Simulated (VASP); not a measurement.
# GaP (P1) in VASP: a series of runs, part 2 of 2

VASP 6.6.1.

**3. Single point, PBEsol**

File INCAR:

```
SYSTEM = GaP
ALGO = Normal
EDIFF = 1E-6
ENCUT = 520
GGA = PS
ISIF = 2
ISMEAR = -1
LASPH = .TRUE.
LCHARG = .FALSE.
LREAL = Auto
LWAVE = .FALSE.
NBANDS = 86
NELM = 100
PREC = Accurate
SIGMA = 0.0517
```

File KPOINTS:

```
Automatic mesh
0
Gamma
  2 2 2
  0.5 0.5 0.5
```

File POSCAR:

```
GaP
1.0
   -5.4686081064     -5.4686081064      0.0000000000
   -5.4686081064      0.0000000000     -5.4686081064
    0.0000000000     -5.4686081064     -5.4686081064
Ga P
8 8
Direct
    0.5203739132      0.4867311660      0.5215760472
    0.0306386921      0.4852302356      0.4802746785
    0.5190316155     -0.0162881483      0.5187439738
   -0.0013352575     -0.0125086674      0.5398353553
    0.5188380562      0.4934712723      0.0079954532
    0.0053179894      0.4591994802      0.0212430655
    0.5183115054     -0.0258606024      0.0498138639
    0.0622339347     -0.0544915624      0.0006065529
    0.1387914411      0.1014890790      0.1583874696
    0.6584533815      0.1105086501      0.1357368247
    0.1389245646      0.5951230984      0.1164331010
    0.6270673329      0.6159118435      0.1554862743
    0.1544232067      0.1060904326      0.6368838162
    0.6357168830      0.1107944633      0.6398296298
    0.1554650623      0.6093279012      0.6450229074
    0.6453032346      0.6168983833      0.6337876901
```

Potentials or basis: VASP PAW PBE potentials, release 64 (Ga_d, P).

On the command line:

```bash
cat potpaw_PBE.64/Ga_d/POTCAR potpaw_PBE.64/P/POTCAR > POTCAR
mpirun -np 1 vasp_std > vasp.out
```

OUTCAR:

```text
SYSTEM = GaP
   EDIFF = 1E-6
   ENCUT = 520
   GGA = PS
   ISIF = 2
   ISMEAR = -1
   LASPH = .TRUE.
   LREAL = Auto
   NELM = 100
   PREC = Accurate

 ion  position               nearest neighbor table
   1  0.520  0.487  0.522-  15 2.30  12 2.31  16 2.32  14 2.38
   2  0.031  0.485  0.480-  11 2.30  13 2.40  16 2.44  15 2.62
   3  0.519  0.984  0.519-  13 2.30  14 2.30  16 2.32  10 2.42
   4  0.999  0.987  0.540-  14 2.30  13 2.36  15 2.40   9 2.41
   5  0.519  0.493  0.008-  16 2.36  12 2.39  11 2.42  10 2.42
   6  0.005  0.459  0.021-   9 2.27  11 2.31  15 2.40  12 2.40
[... 8 lines left out ...]
  15  0.155  0.609  0.645-   1 2.30   4 2.40   6 2.40   2 2.62
  16  0.645  0.617  0.634-   3 2.32   1 2.32   5 2.36   2 2.44

  LATTYP: Found a face centered cubic cell.
 ALAT       =    10.9372162128

  Lattice vectors:

 A1 = (  -5.4686081064,  -5.4686081064,   0.0000000000)
 A2 = (  -5.4686081064,   0.0000000000,  -5.4686081064)
 A3 = (   0.0000000000,  -5.4686081064,  -5.4686081064)

Analysis of symmetry for initial positions (statically):
[... 200 lines left out ...]
  band No.  band energies     occupation
      1     -10.3274      2.00000
      2     -10.2474      2.00000
      3     -10.2237      2.00000
      4     -10.2213      2.00000
      5     -10.2039      2.00000
      6     -10.1872      2.00000
[... 1381 lines left out ...]
     83       8.6067      0.00000
     84       8.7092      0.00000
 [bands above 84 left out]

------------------------ aborting loop because EDIFF is reached ----------------------------------------

  FORCE on cell =-STRESS in cart. coord.  units (eV):
  Direction    XX          YY          ZZ          XY          YZ          ZX
  --------------------------------------------------------------------------------------
  -------------------------------------------------------------------------------------
  Total       -0.8159223     -1.6509317     -2.3336078     -0.9471203     -0.9825524      1.6045554
  in kB       -3.9966766     -8.0868484    -11.4308376     -4.6393308     -4.8128895      7.8596807
  external PRESSURE =      -7.8381208 kB  Pullay stress =       0.0000000 kB

 VOLUME and BASIS-vectors are now :
 -----------------------------------------------------------------------------
  energy-cutoff  :      520.00
  volume of cell :      327.08
      direct lattice vectors                 reciprocal lattice vectors
    -5.468608106 -5.468608106  0.000000000    -0.091430944 -0.091430944  0.091430944
    -5.468608106  0.000000000 -5.468608106    -0.091430944  0.091430944 -0.091430944
     0.000000000 -5.468608106 -5.468608106     0.091430944 -0.091430944 -0.091430944

 POSITION                                       TOTAL-FORCE (eV/Angst)
 -----------------------------------------------------------------------------------
     -5.50746     -5.69802     -5.51404         0.432877     -0.246830      0.131898
     -2.82108     -2.79399     -5.27997         0.058771     -1.044563     -1.397587
     -8.21792     -5.67519     -8.21634        -0.631584      0.458906      0.693275
    -10.86151     -8.41345     -8.35235        -0.210913     -0.218807      0.875561
     -5.53592     -2.88105     -2.74233         0.458239     -0.280107      0.295497
     -2.54026     -0.14525     -2.62735        -0.424888      0.955257      0.057018
[... 8 lines left out ...]
     -4.18235     -4.37756     -6.85955         1.145374      1.262260      0.232811
     -6.90249     -6.99485     -6.83951        -0.252184     -0.737205      0.388048
 -----------------------------------------------------------------------------------
    total drift:                                0.005297     -0.005306      0.000932

  FREE ENERGIE OF THE ION-ELECTRON SYSTEM (eV)
  ---------------------------------------------------
  free  energy   TOTEN  =       -78.2007530282 eV

  energy  without entropy=      -78.2007524169  energy(sigma->0) =      -78.20075272
```

stdout:

```text
POSCAR found type information on POSCAR GaP
 POSCAR found :  2 types and      16 ions
 scaLAPACK will be used
 -----------------------------------------------------------------------------
|                                                                             |
|                                                                             |
|     You enforced a specific xc type in the INCAR file but a different       |
|     I HOPE YOU KNOW WHAT YOU ARE DOING!                                     |
|                                                                             |
 -----------------------------------------------------------------------------

 LDA part: xc-table for (Slater+PW92), standard interpolation
 POSCAR, INCAR and KPOINTS ok, starting setup
 FFT: planning ... GRIDC
 FFT: planning ... GRID_SOFT
 FFT: planning ... GRID
 WAVECAR not read
 entering main loop
```

It took 9.2 min on 1 thread of Intel Xeon 6975P-C (Granite Rapids), shared host; peak memory 0.63 GiB.

What came out:

```yaml
Free_energy: -78.2008 eV
Pressure: -0.8 GPa
Largest_force: 2.384 eV/Å
Band_gap_on_the_k_mesh: 1.40 eV (least direct gap 1.41 eV)
```

Forces in eV/Å, atoms in the order of the input:
```
Ga   0.433 -0.247  0.132
Ga   0.059 -1.045 -1.398
Ga  -0.632  0.459  0.693
Ga  -0.211 -0.219  0.876
Ga   0.458 -0.280  0.295
Ga  -0.425  0.955  0.057
Ga  -0.782  1.434 -0.012
Ga  -0.329  0.792 -2.225
P    0.710 -0.392  1.046
P   -0.377 -0.529 -0.037
P   -0.284 -1.224  0.229
P    0.165 -0.100  1.163
P   -0.028  0.680 -0.259
P    0.348 -0.811 -1.182
P    1.145  1.262  0.233
P   -0.252 -0.737  0.388
```

Stress tensor (GPa, compression positive):
```
-0.40 -0.46  0.79
-0.46 -0.81 -0.48
 0.79 -0.48 -1.14
```

Caveat: the atoms stand as in a frame of molecular dynamics; the PAW data sets were made with another functional, which shifts forces and pressure a little; a shifted mesh leaves out Γ, where band edges can lie. A k mesh can miss the band edges.

**4. Single point, PBEsol**

INCAR is that of step 3.

KPOINTS is that of step 3.

File POSCAR:

```
GaP
1.0
   -5.4686081064     -5.4686081064      0.0000000000
   -5.4686081064      0.0000000000     -5.4686081064
    0.0000000000     -5.4686081064     -5.4686081064
Ga P
8 8
Direct
    0.5221688855      0.4234258435      0.5708860352
    0.0194837512      0.4713970996      0.5133977322
    0.5046372763     -0.0187030224      0.5217752753
    0.0820379686     -0.0475911777      0.5007951652
    0.4922365888      0.4965833988      0.0058643807
    0.0185129375      0.4332486355     -0.0007747858
    0.5563303204     -0.0631433983      0.0074590278
    0.0316817363     -0.0677783072      0.0196677103
    0.1587596849      0.0526535262      0.1449035083
    0.6540641477      0.0938320117      0.1312857835
    0.1271160753      0.5657243927      0.1282529277
    0.6540632334      0.5494071693      0.1592826699
    0.1422691085      0.1090111027      0.6466217603
    0.6848277344      0.0610161660      0.6531428895
    0.1626504373      0.5874709684      0.6171198291
    0.6496758281      0.6031330890      0.6364585709
```

Potentials or basis: VASP PAW PBE potentials, release 64 (Ga_d, P).

On the command line:

```bash
cat potpaw_PBE.64/Ga_d/POTCAR potpaw_PBE.64/P/POTCAR > POTCAR
mpirun -np 1 vasp_std > vasp.out
```

OUTCAR:

```text
SYSTEM = GaP
   EDIFF = 1E-6
   ENCUT = 520
   GGA = PS
   ISIF = 2
   ISMEAR = -1
   LASPH = .TRUE.
   LREAL = Auto
   NELM = 100
   PREC = Accurate

 ion  position               nearest neighbor table
   1  0.522  0.423  0.571-  14 2.31  15 2.32  16 2.40  12 2.60
   2  0.019  0.471  0.513-  13 2.29  15 2.30  16 2.34  11 2.46
   3  0.505  0.981  0.522-  13 2.29  16 2.39  10 2.47  14 2.50
   4  0.082  0.952  0.501-   9 2.29  13 2.33  15 2.33  14 2.51
   5  0.492  0.497  0.006-  11 2.34  16 2.34  12 2.37  10 2.55
   6  0.019  0.433  0.999-  12 2.32  11 2.34   9 2.41  15 2.43
[... 8 lines left out ...]
  15  0.163  0.587  0.617-   2 2.30   1 2.32   4 2.33   6 2.43
  16  0.650  0.603  0.636-   2 2.34   5 2.34   3 2.39   1 2.40

  LATTYP: Found a face centered cubic cell.
 ALAT       =    10.9372162128

  Lattice vectors:

 A1 = (  -5.4686081064,  -5.4686081064,   0.0000000000)
 A2 = (  -5.4686081064,   0.0000000000,  -5.4686081064)
 A3 = (   0.0000000000,  -5.4686081064,  -5.4686081064)

Analysis of symmetry for initial positions (statically):
=====================================================================
 Subroutine PRICEL returns:
 Original cell was already a primitive cell.

 Routine SETGRP: Setting up the symmetry group for a
 face centered cubic supercell.

 Subroutine GETGRP returns: Found  1 space group operations
 (whereof  1 operations were pure point group operations)
 out of a pool of 48 trial point group operations.

The static configuration has the point symmetry C_1 .

Analysis of symmetry for dynamics (positions and initial velocities):
=====================================================================
 Subroutine PRICEL returns:
 Original cell was already a primitive cell.

[... 147 lines left out ...]
  volume/ion in A,a.u.               =      20.44       137.95
  Fermi-wavevector in a.u.,A,eV,Ry     =   1.245400  2.353465 21.102924  1.551021
  Thomas-Fermi vector in A             =   2.379624
   LORBIT       =      0    0 simple, 1 ext, 2 COOP (PROOUT), +10 PAW based schemes
   GGA     = PS    functional components
   LHFCALC =     F    Hartree Fock is set to
   AEXX    =    0.0000 exact exchange contribution
   IVDW    =     0    specifies the selected vdW correction
   LEPSILON=     F    determine dielectric tensor
   LRPA    =     F    only Hartree local field effects (RPA)
 non-spin polarized calculation
  energy-cutoff  :      520.00
  volume of cell :      327.08
 maximum number of plane-waves:      8822
 NGX is ok and might be reduce to    60
   NGX = 29   NGY = 29   NGZ = 29

 number of electron     144.0000001 magnetization

 Free energy of the ion-electron system (eV)
  ---------------------------------------------------
  ext. energy  EPLUGINS =         0.00000000
  ---------------------------------------------------
  free energy    TOTEN  =       -77.93514763 eV

  energy without entropy =      -77.93514644  energy(sigma->0) =      -77.93514703

 E-fermi :   5.1190     XC(G=0):  -9.9997

 val. band max:        4.4375733972   @ k =   0.2500   0.0000   0.0000
 cond. band min:       5.7599759247   @ k =   0.2500   0.0000   0.0000
 fundamental gap:      1.3224025274
 Fermi energy:         5.1190415587

 k-point     1 :       0.2500    0.2500    0.2500
  band No.  band energies     occupation
      1     -10.4919      2.00000
      2     -10.4469      2.00000
      3     -10.4094      2.00000
      4     -10.3733      2.00000
      5     -10.3506      2.00000
      6     -10.3367      2.00000
[... 1381 lines left out ...]
     83       8.6548      0.00000
     84       8.7342      0.00000
 [bands above 84 left out]

------------------------ aborting loop because EDIFF is reached ----------------------------------------

  FORCE on cell =-STRESS in cart. coord.  units (eV):
  Direction    XX          YY          ZZ          XY          YZ          ZX
  --------------------------------------------------------------------------------------
  -------------------------------------------------------------------------------------
  Total       -3.1228790     -2.9714138     -2.7830998     -0.0532108     -0.1130956      0.0146209
  in kB      -15.2969673    -14.5550372    -13.6326086     -0.2606456     -0.5539825      0.0716182
  external PRESSURE =     -14.4948710 kB  Pullay stress =       0.0000000 kB

 VOLUME and BASIS-vectors are now :
 -----------------------------------------------------------------------------
  energy-cutoff  :      520.00
  volume of cell :      327.08
      direct lattice vectors                 reciprocal lattice vectors
    -5.468608106 -5.468608106  0.000000000    -0.091430944 -0.091430944  0.091430944
    -5.468608106  0.000000000 -5.468608106    -0.091430944  0.091430944 -0.091430944
     0.000000000 -5.468608106 -5.468608106     0.091430944 -0.091430944 -0.091430944

 POSITION                                       TOTAL-FORCE (eV/Angst)
 -----------------------------------------------------------------------------------
     -5.17109     -5.97749     -5.43750        -1.186091      0.501515      0.749299
     -2.68443     -2.91412     -5.38546        -0.317717      0.979573      0.377185
     -8.12599     -5.61305     -8.21971        -1.358278     -0.578013      0.897541
     -5.65698     -3.18729     -7.94700         0.841517      0.752727     -0.723695
     -5.40747     -2.72392     -2.74769         0.326788     -1.262480      0.765146
     -2.47051     -5.56561     -7.83364         0.136022     -0.005252      0.288871
[... 8 lines left out ...]
     -4.10212     -4.26426     -6.58744         0.427812     -0.913620     -0.527722
     -6.85112     -7.03337     -6.77884         0.540502      0.475451     -0.207049
 -----------------------------------------------------------------------------------
    total drift:                                0.002474     -0.003005      0.005215

  FREE ENERGIE OF THE ION-ELECTRON SYSTEM (eV)
  ---------------------------------------------------
  free  energy   TOTEN  =       -77.9351476270 eV

  energy  without entropy=      -77.9351464373  energy(sigma->0) =      -77.93514703
```

stdout:

```text
POSCAR found type information on POSCAR GaP
 POSCAR found :  2 types and      16 ions
 scaLAPACK will be used
 -----------------------------------------------------------------------------
|                                                                             |
|                                                                             |
|     You enforced a specific xc type in the INCAR file but a different       |
|     I HOPE YOU KNOW WHAT YOU ARE DOING!                                     |
|                                                                             |
 -----------------------------------------------------------------------------

 LDA part: xc-table for (Slater+PW92), standard interpolation
 POSCAR, INCAR and KPOINTS ok, starting setup
 FFT: planning ... GRIDC
 FFT: planning ... GRID_SOFT
 FFT: planning ... GRID
 WAVECAR not read
 entering main loop
```

It took 9.6 min on 1 thread of Intel Xeon 6975P-C (Granite Rapids), shared host; peak memory 0.62 GiB.

What came out:

```yaml
Free_energy: -77.9351 eV
Pressure: -1.4 GPa
Largest_force: 1.728 eV/Å
Band_gap_on_the_k_mesh: 1.32 eV
```

Forces on the atoms (eV/Å):
```
Ga  -1.186  0.502  0.749
Ga  -0.318  0.980  0.377
Ga  -1.358 -0.578  0.898
Ga   0.842  0.753 -0.724
Ga   0.327 -1.262  0.765
Ga   0.136 -0.005  0.289
Ga   1.134 -0.829 -0.938
Ga   0.298  0.485 -0.738
P   -1.314  0.108  0.614
P    0.387  0.182 -0.469
P   -0.409 -0.781 -0.613
P    0.014  0.472 -0.936
P    0.618 -0.529  0.458
P   -0.137  0.942  1.002
P    0.428 -0.914 -0.528
P    0.541  0.475 -0.207
```

Caveat: the atoms stand as in a frame of molecular dynamics; the PAW data sets were made with another functional, which shifts forces and pressure a little; a shifted mesh leaves out Γ, where band edges can lie. A k mesh can miss the band edges.

**5. The runs side by side**

| cell | gap on the mesh (eV) | pressure (GPa) | largest force (eV/Å) |
| --- | --- | --- | --- |
| as given, atomic positions A | 1.50 | -1.2 | 1.73 |
| as given, atomic positions B | 1.40 | -0.8 | 2.38 |
| as given, atomic positions C | 1.32 | -1.4 | 1.73 |

Alike in all rows: task single point; level PBEsol; potentials or basis VASP PAW PBE potentials, release 64 (Ga_d, P); no spin polarisation; k mesh 2 × 2 × 2, shifted; cutoff (eV) 520; smearing fermi-dirac 0.0517 eV.

Caveats: the atoms stand as in a frame of molecular dynamics; the PAW data sets were made with another functional, which shifts forces and pressure a little; a shifted mesh leaves out Γ, where band edges can lie.

Absolute energies hang on the potentials; compare differences alone.
